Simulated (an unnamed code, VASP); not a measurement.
# H20C9O8 (amorphous polyoxymethylene at 400 K): VASP beside the unnamed code

One calculation is typed for both programs; each brings its own data sets. How far apart do they land? Of the first pair: The structure shown is the start of the unnamed-code relaxation below; VASP solves that cell, so the two are compared at the walk's first step.

Main program and level: unnamed code; plane waves, with VASP 6.6.1 beside it; PBE with D4.

### Step 1. The structure

The cell holds 111 atoms: 27 C, 24 O and 60 H. Its edges and angles: a = 10.111 Å, b = 10.111 Å, c = 10.111 Å, α = 90.0°, β = 90.0°, γ = 90.0°. As first built, before any earlier steps moved the atoms or strained the cell (in the runner's words): 3 polyoxymethylene chains of 7 units placed at random, at 1.24 g/cm^3; overlaps pushed apart, then 20 ps at 800 K with MMFF94 bonds, angles, torsions, charges and radii (Halgren, J. Comput. Chem. 17, 490 (1996)) in harmonic and 12-6 forms; charges of ions scaled by 0.8. Snapshot after 30 ps at 400 K and fixed volume.

### Step 2. The unnamed code: relaxation, PBE with D4

The unnamed code runs on its default PAW (the set named soft_2) files.

The two programs are compared at the cell with which this relaxation starts, whose forces are those of its first step.

Contents of input.yaml:

```yaml
crystal:
  lattice:
    - [10.1109, 0.0, 0.0]
    - [0.0, 10.1109, 0.0]
    - [0.0, 0.0, 10.1109]
  atoms:
    - { symbol: C, position: [0.31786, 0.08971, 0.58675] }
    - { symbol: O, position: [0.36098, 0.20039, 0.51208] }
    - { symbol: C, position: [0.27054, 0.31214, 0.51797] }
    - { symbol: O, position: [0.33993, 0.42639, 0.56739] }
    - { symbol: C, position: [0.25762, 0.53713, 0.53199] }
    - { symbol: O, position: [0.24922, 0.56571, 0.39784] }
    - { symbol: C, position: [0.3717, 0.61823, 0.3445] }
    - { symbol: O, position: [0.35883, 0.63518, 0.20802] }
    - { symbol: C, position: [0.48421, 0.66159, 0.14941] }
    - { symbol: O, position: [0.56282, 0.54351, 0.12035] }
    - { symbol: C, position: [0.48231, 0.4392, 0.05781] }
    - { symbol: O, position: [0.56931, 0.33812, 0.01978] }
    - { symbol: C, position: [0.60018, 0.25856, 0.12676] }
    - { symbol: O, position: [0.50035, 0.16129, 0.13042] }
    - { symbol: C, position: [0.51313, 0.10024, 0.25586] }
    - { symbol: O, position: [0.62637, 0.02416, 0.25548] }
    - { symbol: C, position: [0.63377, 0.96592, 0.38497] }
    - { symbol: H, position: [0.27208, 0.11724, 0.67567] }
    - { symbol: H, position: [0.24725, 0.0372, 0.5346] }
    - { symbol: H, position: [0.39991, 0.02216, 0.59533] }
    - { symbol: H, position: [0.23184, 0.33417, 0.41978] }
    - { symbol: H, position: [0.19476, 0.29409, 0.59771] }
    - { symbol: H, position: [0.296, 0.6245, 0.58788] }
    - { symbol: H, position: [0.16309, 0.52457, 0.57325] }
    - { symbol: H, position: [0.43495, 0.53851, 0.36442] }
    - { symbol: H, position: [0.39023, 0.71139, 0.40255] }
    - { symbol: H, position: [0.47597, 0.72694, 0.05956] }
    - { symbol: H, position: [0.53222, 0.71928, 0.23182] }
    - { symbol: H, position: [0.40029, 0.41279, 0.12208] }
    - { symbol: H, position: [0.43759, 0.48496, 0.96683] }
[... 75 atom lines left out ...]
    - { symbol: H, position: [0.80828, 0.74792, 0.97668] }
    - { symbol: H, position: [0.79819, 0.84285, 0.21894] }
    - { symbol: H, position: [0.84411, 0.94358, 0.08348] }
    - { symbol: H, position: [0.91501, 0.85144, 0.4007] }
    - { symbol: H, position: [0.0881, 0.93815, 0.40064] }
    - { symbol: H, position: [0.06089, 0.77742, 0.32059] }
kpoints:
  mp_grid: { grid: [1, 1, 1] }
hamiltonian:
  xc: pbe
  dispersion: d4
scf:
  occupations: { method: fermi_dirac, width: 0.025 }
output:
  forces: true
relax:
  f_tol: 0.05
  max_steps: 150
  cell: {}
```

The run is started by

```console
dft run input.yaml --threads 4 --pin off --max-ram 8192MiB --backend cpu --events-out ev --progress --plain --runs-dir out
```

Numbers of over 12 decimals in the logs are rounded to 6 here.

Output:

```text
Engine: dft, aarch64-unknown-linux-gnu
Pseudopotentials: kind: paw
Pseudopotential: C, paw, valence charge 4, recommended cutoff 420 eV (normal), C.paw
Pseudopotential: O, paw, valence charge 6, recommended cutoff 420 eV (normal), O.paw
Pseudopotential: H, paw, valence charge 1, recommended cutoff 420 eV (normal), H.paw
Functional definition: PBE
  parameter kappa = 0.804
  parameter beta = 0.066725
  exchange = pbe_x(kappa = kappa, mu = beta*pi^2/3)
  correlation = pbe_c(beta = beta)
Crystal: 111 atoms, lattice volume = 1033.640 Å³
Basis set: ecut = 420 eV, 20197 PW (Γ), exchange–correlation on 144×144×144 points (8 copies of the dense FFT grid, shifted against one another)
Bands: 267, of which v1, the nominal top of the filled ones, is band 156 counted from 1 (155 counted from 0)
Symmetry: 1 space group operations
Space group: P1 (ITA 1), of the structure as read, at distance tolerance 1.0e-4 Å
k-points: 1
Non-local potential: C, projectors of the file, l = 0: 2, l = 1: 2, l = 2: 1
Non-local potential: O, projectors of the file, l = 0: 2, l = 1: 2, l = 2: 1
Non-local potential: H, projectors of the file, l = 0: 2, l = 1: 1
PAW form: soft (Blöchl's): semilocal exchange-correlation on the pseudo side does not see the compensation charge
PAW one-centre angular grid: C, 110 points (default); XC on 64 Gauss nodes
PAW one-centre angular grid: O, 110 points (default); XC on 64 Gauss nodes
PAW one-centre angular grid: H, 110 points (default); XC on 64 Gauss nodes
Initial density: superposition of atomic densities (neutral atoms: chi_scale 0, normalization atom), corrected by the library's trained network
Initial wavefunctions: pseudopotential atomic-orbital guess
Functional: x = pbe(κ = 0.804, μ = 0.219515), c = pbe(β = 0.066725)
SCF iter   1: F=—  HF=-21331.647690 eV  |F-HF|=—  |Δ(HF+E_count)|=         —  Δρ=5.84e-3  dr2=2.97e-1  ethr=1.77e-3  ⟨swp⟩=6.0  Hψ=1222  notcnv=0  defer=8
preconditioner: auto → Resta (q_TF=auto, 2.235 Å⁻¹)  ε∞=2.4  [insulator: Δε(μ)=5.291 eV  Ē_g=17.107 eV  σ=0.025 eV  W_gap=1.00  n_scr=178 (ndim 8)  ℏωp=20.4 eV  f_vac=0.227  D(μ)=0.00/eV (n_scr^D=0)  ε∞_Penn≈2.4]
SCF iter   2: F=—  HF=-21331.601992 eV  |F-HF|=—  |Δ(HF+E_count)|=   4.57e-2  Δρ=2.93e-3  dr2=6.76e-2  ethr=9.53e-5  ⟨swp⟩=2.0  Hψ=346  notcnv=0  defer=106
SCF iter   3: F=—  HF=-21331.607986 eV  |F-HF|=—  |Δ(HF+E_count)|=   5.99e-3  Δρ=1.21e-3  dr2=1.58e-2  ethr=2.17e-5  ⟨swp⟩=2.0  Hψ=293  notcnv=0  defer=106
SCF iter   4: F=—  HF=-21331.607140 eV  |F-HF|=—  |Δ(HF+E_count)|=   8.46e-4  Δρ=3.52e-4  dr2=1.62e-3  ethr=5.07e-6  ⟨swp⟩=2.0  Hψ=322  notcnv=0  defer=106
SCF iter   5: F=—  HF=-21331.607470 eV  |F-HF|=—  |Δ(HF+E_count)|=   3.30e-4  Δρ=1.30e-4  dr2=2.16e-4  ethr=5.18e-7  ⟨swp⟩=2.0  Hψ=303  notcnv=0  defer=106
SCF iter   6: F=—  HF=-21331.607521 eV  |F-HF|=—  |Δ(HF+E_count)|=   5.11e-5  Δρ=5.72e-5  dr2=2.91e-5  ethr=6.94e-8  ⟨swp⟩=2.0  Hψ=314  notcnv=0  defer=106
SCF iter   7: F=—  HF=-21331.608733 eV  |F-HF|=—  |Δ(HF+E_count)|=   1.21e-3  Δρ=2.70e-5  dr2=6.17e-6  ethr=9.34e-9  ⟨swp⟩=2.0  Hψ=419  notcnv=0  defer=106
SCF iter   8: F=—  HF=-21331.608733 eV  |F-HF|=—  |Δ(HF+E_count)|=   2.18e-7  Δρ=5.90e-6  dr2=3.81e-7  ethr=1.98e-9  ⟨swp⟩=2.0  Hψ=313  notcnv=0  defer=106
SCF iter   9: F=-21331.608734 eV  HF=-21331.608734 eV  |F-HF|=1.14e-8  |Δ(HF+E_count)|=   2.73e-7  Δρ=2.81e-6  dr2=7.59e-8  ethr=3.21e-11  ⟨swp⟩=4.0  Hψ=701  notcnv=0
SCF 1 converged in 9 iterations: F = -21331.608734 eV  dr2 = 7.59e-8
  greatest PAW one-centre occupation: 0.869 electrons in one spin orbital (limit 2), on the O atom at site 77 (counted from 0), in its partial waves of l = 0
relax step   1: F+E_penalty+E_count = -21331.60873357 eV  Δ(F+E_penalty+E_count) = +0.000e0 eV  max|allowed force component| = 3.706e0 eV/Å  Δτ_max = 0.0000 Å  P = +3.411 GPa  Ω = 1033.640 Å³  (9 SCF iters, dr2 threshold 1.00e-7 eV, accepted)
Crystal: 111 atoms, lattice volume = 1090.678 Å³
Basis set: ecut = 420 eV, 21337 PW (Γ), exchange–correlation on 144×144×144 points (8 copies of the dense FFT grid, shifted against one another)
Initial density: handed on by an earlier stage of this run
Initial wavefunctions: those handed on with the density
iter 1 solved again at ethr=1.43e-3 eV; its pass at ethr=3.10e-3 eV (dr2=4.45e0 eV) is discarded
SCF iter   1: F=—  HF=-21337.955541 eV  |F-HF|=—  |Δ(HF+E_count)|=         —  Δρ=3.09e-2  dr2=4.56e0  ethr=1.43e-3  ⟨swp⟩=5.0  Hψ=1287  notcnv=0
preconditioner: auto → Resta (q_TF=auto, 2.215 Å⁻¹)  ε∞=2.4  [insulator: Δε(μ)=5.022 eV  Ē_g=16.883 eV  σ=0.025 eV  W_gap=1.00  n_scr=200 (ndim 8)  ℏωp=19.9 eV  f_vac=0.265  D(μ)=0.00/eV (n_scr^D=0)  ε∞_Penn≈2.4]
SCF iter   2: F=—  HF=-21337.086088 eV  |F-HF|=—  |Δ(HF+E_count)|=   8.69e-1  Δρ=1.44e-2  dr2=8.17e-1  ethr=1.43e-3  ⟨swp⟩=3.0  Hψ=451  notcnv=0  defer=103
[...]
- { symbol: C, position: [0.253632, 0.525197, 0.511952] }
    - { symbol: O, position: [0.247053, 0.595327, 0.381926] }
    - { symbol: C, position: [0.341887, 0.706265, 0.362107] }
    - { symbol: O, position: [0.390958, 0.709320, 0.229209] }
    - { symbol: C, position: [0.497256, 0.640450, 0.218183] }
    - { symbol: O, position: [0.467620, 0.498284, 0.221041] }
    - { symbol: C, position: [0.440497, 0.440110, 0.092018] }
    - { symbol: O, position: [0.548986, 0.400914, 0.033346] }
    - { symbol: C, position: [0.603689, 0.301443, 0.112232] }
    - { symbol: O, position: [0.524469, 0.175994, 0.108234] }
    - { symbol: C, position: [0.522699, 0.099707, 0.232051] }
    - { symbol: O, position: [0.637828, 0.045696, 0.251846] }
    - { symbol: C, position: [0.643457, 0.976203, 0.382528] }
    - { symbol: H, position: [0.332886, 0.240054, 0.716928] }
    - { symbol: H, position: [0.221833, 0.126006, 0.625064] }
    - { symbol: H, position: [0.371975, 0.077591, 0.675621] }
    - { symbol: H, position: [0.347915, 0.330002, 0.344353] }
    - { symbol: H, position: [0.211341, 0.288546, 0.448911] }
    - { symbol: H, position: [0.275406, 0.596787, 0.595019] }
    - { symbol: H, position: [0.160119, 0.469483, 0.524337] }
    - { symbol: H, position: [0.416780, 0.701924, 0.441482] }
    - { symbol: H, position: [0.299313, 0.800718, 0.367622] }
    - { symbol: H, position: [0.539258, 0.676704, 0.120214] }
    - { symbol: H, position: [0.562280, 0.663722, 0.305755] }
    - { symbol: H, position: [0.370569, 0.351835, 0.108457] }
    - { symbol: H, position: [0.405302, 0.512092, 1.016536] }
    - { symbol: H, position: [0.621740, 0.330433, 0.219847] }
    - { symbol: H, position: [0.692063, 0.292164, 0.062837] }
    - { symbol: H, position: [0.507335, 0.161488, 0.320779] }
    - { symbol: H, position: [0.445131, 0.017371, 0.221767] }
    - { symbol: H, position: [0.571156, 0.888461, 0.389712] }
    - { symbol: H, position: [0.735113, 0.940169, 0.392273] }
    - { symbol: H, position: [0.631955, 0.042628, 0.467987] }
    - { symbol: C, position: [0.933785, 0.115785, 0.611947] }
    - { symbol: O, position: [-8.840362544521724e-6, 0.156708, 0.489084] }
    - { symbol: C, position: [0.940513, 0.245464, 0.404177] }
    - { symbol: O, position: [0.950838, 0.373870, 0.468924] }
    - { symbol: C, position: [0.925342, 0.482465, 0.381474] }
    - { symbol: O, position: [0.795365, 0.482342, 0.348179] }
    - { symbol: C, position: [0.725607, 0.506720, 0.461309] }
    - { symbol: O, position: [0.752697, 0.646836, 0.492852] }
    - { symbol: C, position: [0.720834, 0.676069, 0.625471] }
    - { symbol: O, position: [0.589308, 0.683666, 0.628318] }
    - { symbol: C, position: [0.530563, 0.631354, 0.748309] }
    - { symbol: O, position: [0.564331, 0.708677, 0.867533] }
    - { symbol: C, position: [0.554877, 0.846895, 0.850667] }
    - { symbol: O, position: [0.678110, 0.913805, 0.826846] }
    - { symbol: C, position: [0.686308, 0.053043, 0.840271] }
    - { symbol: O, position: [0.631841, 0.111674, 0.720993] }
    - { symbol: C, position: [0.628193, 0.252615, 0.734676] }
    - { symbol: H, position: [0.839807, 0.065599, 0.587067] }
    - { symbol: H, position: [-0.011931, 0.045532, 0.669789] }
    - { symbol: H, position: [0.925451, 0.203120, 0.675110] }
    - { symbol: H, position: [0.989881, 0.257160, 0.306138] }
[...]
- { symbol: C, position: [0.107243, 0.771040, 0.710507] }
    - { symbol: O, position: [0.194676, 0.716710, 0.804407] }
    - { symbol: C, position: [0.211331, 0.785783, 0.927088] }
    - { symbol: O, position: [0.281371, 0.916484, 0.902142] }
    - { symbol: C, position: [0.243399, 0.020643, 0.974866] }
    - { symbol: O, position: [0.130996, 0.061092, 0.911521] }
    - { symbol: C, position: [0.071200, 0.143381, -0.00479294] }
    - { symbol: O, position: [0.132156, 0.278670, -0.000697062] }
    - { symbol: C, position: [0.103430, 0.360463, 0.882806] }
    - { symbol: O, position: [0.978773, 0.390653, 0.881785] }
    - { symbol: C, position: [0.955300, 0.478799, -0.015492] }
    - { symbol: O, position: [0.902091, 0.588075, 0.917667] }
    - { symbol: C, position: [0.839015, 0.660789, 0.0069901] }
    - { symbol: O, position: [0.927838, 0.738912, 0.092624] }
    - { symbol: C, position: [0.869326, 0.831580, 0.169565] }
    - { symbol: O, position: [0.959997, 0.919892, 0.235180] }
    - { symbol: C, position: [0.021097, 0.858914, 0.349838] }
[...]
- { symbol: H, position: [0.042460, 0.515096, 0.040975] }
    - { symbol: H, position: [0.775000, 0.591651, 0.071708] }
    - { symbol: H, position: [0.785610, 0.727514, 0.942404] }
    - { symbol: H, position: [0.806996, 0.774255, 0.245224] }
    - { symbol: H, position: [0.815407, 0.893772, 0.099560] }
    - { symbol: H, position: [0.952148, 0.812457, 0.423946] }
    - { symbol: H, position: [0.081347, 0.940645, 0.399082] }
    - { symbol: H, position: [0.076788, 0.781329, 0.316824] }
```

Run time: 9 min. Hardware: 4 threads of Arm Neoverse V1, shared host; peak memory 1.1 GiB.

In the SCF lines HF is the Harris–Foulkes energy and dr2 the Hartree energy of the density residual, in eV; the loop may stop once dr2 is under the threshold and the program's other checks hold. Hψ counts applications of the Hamiltonian.

### Step 3. VASP: single point, PBE with D4, start cell, pair 1

The same cell, functional, mesh and smearing now go to VASP, with its own data sets.

Lines of VASP's logs that name or quote its potential files are left out.

Contents of INCAR:

```
SYSTEM = H20C9O8
PREC = Accurate
ENCUT = 520
EDIFF = 1E-06
NELM = 120
ISMEAR = -1
SIGMA = 0.025
LREAL = Auto
ALGO = Normal
GGA = PE
IVDW = 13
NBANDS = 240
LORBIT = 11
LWAVE = .FALSE.
LCHARG = .FALSE.
ISIF = 2
LASPH = .TRUE.
GGA_COMPAT = .FALSE.
EFERMI = MIDGAP
NCORE = 4
```

Contents of POSCAR:

```
H20C9O8
1.0
   10.1109000000      0.0000000000      0.0000000000
    0.0000000000     10.1109000000      0.0000000000
    0.0000000000      0.0000000000     10.1109000000
C O H
27 24 60
Direct
    0.3178648785      0.0897051697      0.5867529102
    0.2705397146      0.3121383853      0.5179657597
    0.2576229614      0.5371331929      0.5319902284
    0.3716978706      0.6182337873      0.3444995005
    0.4842101099      0.6615929344      0.1494130097
    0.4823111691      0.4391992800      0.0578088993
    0.6001839599      0.2585625414      0.1267641852
    0.5131293950      0.1002383566      0.2558624850
    0.6337714743      0.9659179697      0.3849706752
    0.9739983582      0.1437458584      0.6485871683
    0.9368305492      0.2426391320      0.4432938710
    0.9335568545      0.4601469701      0.3667724931
    0.7319526452      0.5006675964      0.4540842062
    0.7212513228      0.6685161558      0.6013213463
    0.5292110495      0.6499025804      0.7269679257
    0.5618589839      0.8543255299      0.8336547686
    0.6487058521      0.0627540575      0.8618817316
    0.5871485229      0.2059262776      0.6990376722
    0.0445756560      0.7975452235      0.7132302762
    0.1959073871      0.8318448407      0.8789623080
    0.2565745878      0.0300764521      0.9436153063
    0.1265268176      0.1759685092      0.0471570286
    0.1341126903      0.3656054357      0.9148245952
    0.9541484932      0.4770495208      0.0270796863
    0.8600718037      0.6832428369      0.0394524721
    0.8807920165      0.8777260185      0.1666221602
    0.0158442869      0.8713072031      0.3486732141
    0.3609767676      0.2003877004      0.5120810215
    0.3399301744      0.4263913203      0.5673876707
    0.2492161924      0.5657063169      0.3978379768
[... 75 atom lines left out ...]
    0.8082762168      0.7479156158      0.9766786339
    0.7981880940      0.8428527629      0.2189419340
    0.8441088330      0.9435757450      0.0834841607
    0.9150125113      0.8514375575      0.4006962783
    0.0881029384      0.9381459613      0.4006369364
    0.0608946780      0.7774184296      0.3205946058
```

Contents of KPOINTS:

```
Automatic mesh
0
Gamma
1 1 1
0 0 0
```

Potentials, in the order of the species: C, O and H (PBE family, release 64).

The run is started by

```console
mpirun -np 16 vasp_gam
```

Output:

```text
[banner, memory and clock lines left out]
running   16 mpi-ranks, on    1 nodes
[...]
LDA part: xc-table for (Slater+PW92), standard interpolation
 POSCAR, INCAR and KPOINTS ok, starting setup
[...]
entering main loop
       N       E                     dE             d eps       ncg     rms          rms(c)
DAV:   1     0.241128861588E+04    0.24113E+04   -0.17122E+05   496   0.123E+03
DAV:   2    -0.396476076393E+03   -0.28078E+04   -0.26617E+04   608   0.303E+02
DAV:   3    -0.647511067225E+03   -0.25103E+03   -0.24854E+03   592   0.936E+01
DAV:   4    -0.653005967665E+03   -0.54949E+01   -0.54677E+01   624   0.148E+01
[...]
DAV:  16    -0.610584554606E+03    0.64260E-05   -0.88411E-06   616   0.158E-02    0.465E-03
DAV:  17    -0.610584553544E+03    0.10622E-05   -0.80870E-06   624   0.949E-03    0.296E-03
DAV:  18    -0.610584553235E+03    0.30886E-06   -0.12642E-06   440   0.399E-03
   1 F= -.61583610E+03 E0= -.61583610E+03  d E =0.000000E+00
```

From OUTCAR (step 3):

```text
  FREE ENERGIE OF THE ION-ELECTRON SYSTEM (eV)
  ---------------------------------------------------
  free  energy   TOTEN  =      -615.8360965138 eV

  energy  without entropy=     -615.8360965138  energy(sigma->0) =     -615.83609651
```

The run ends at a pressure of 3.73 GPa, with forces up to 4.6 eV/Å.

[end of part 1 of 2]

[Lines on the potential files, build, host, timing and source positions are cut from VASP's logs without a mark.]

[Logs are printed without paths, hosts, clocks, repeated set-up lines and the standing remarks that a program may print on its own settings, such as how far it seeks lower states.]

[Hosts, paths, dates, database ids (printed as entryN), source tags and the programs' standing remarks are cut or masked in the printed files.]

[VASP runs that did not converge can be left out without a line of their own.]

[The MMFF94 radii named for the starting cell were scaled by 0.96; in molecules described by MMFF94, hydrogen bound to N, O or S took a small fixed 12-6 site in their place.]
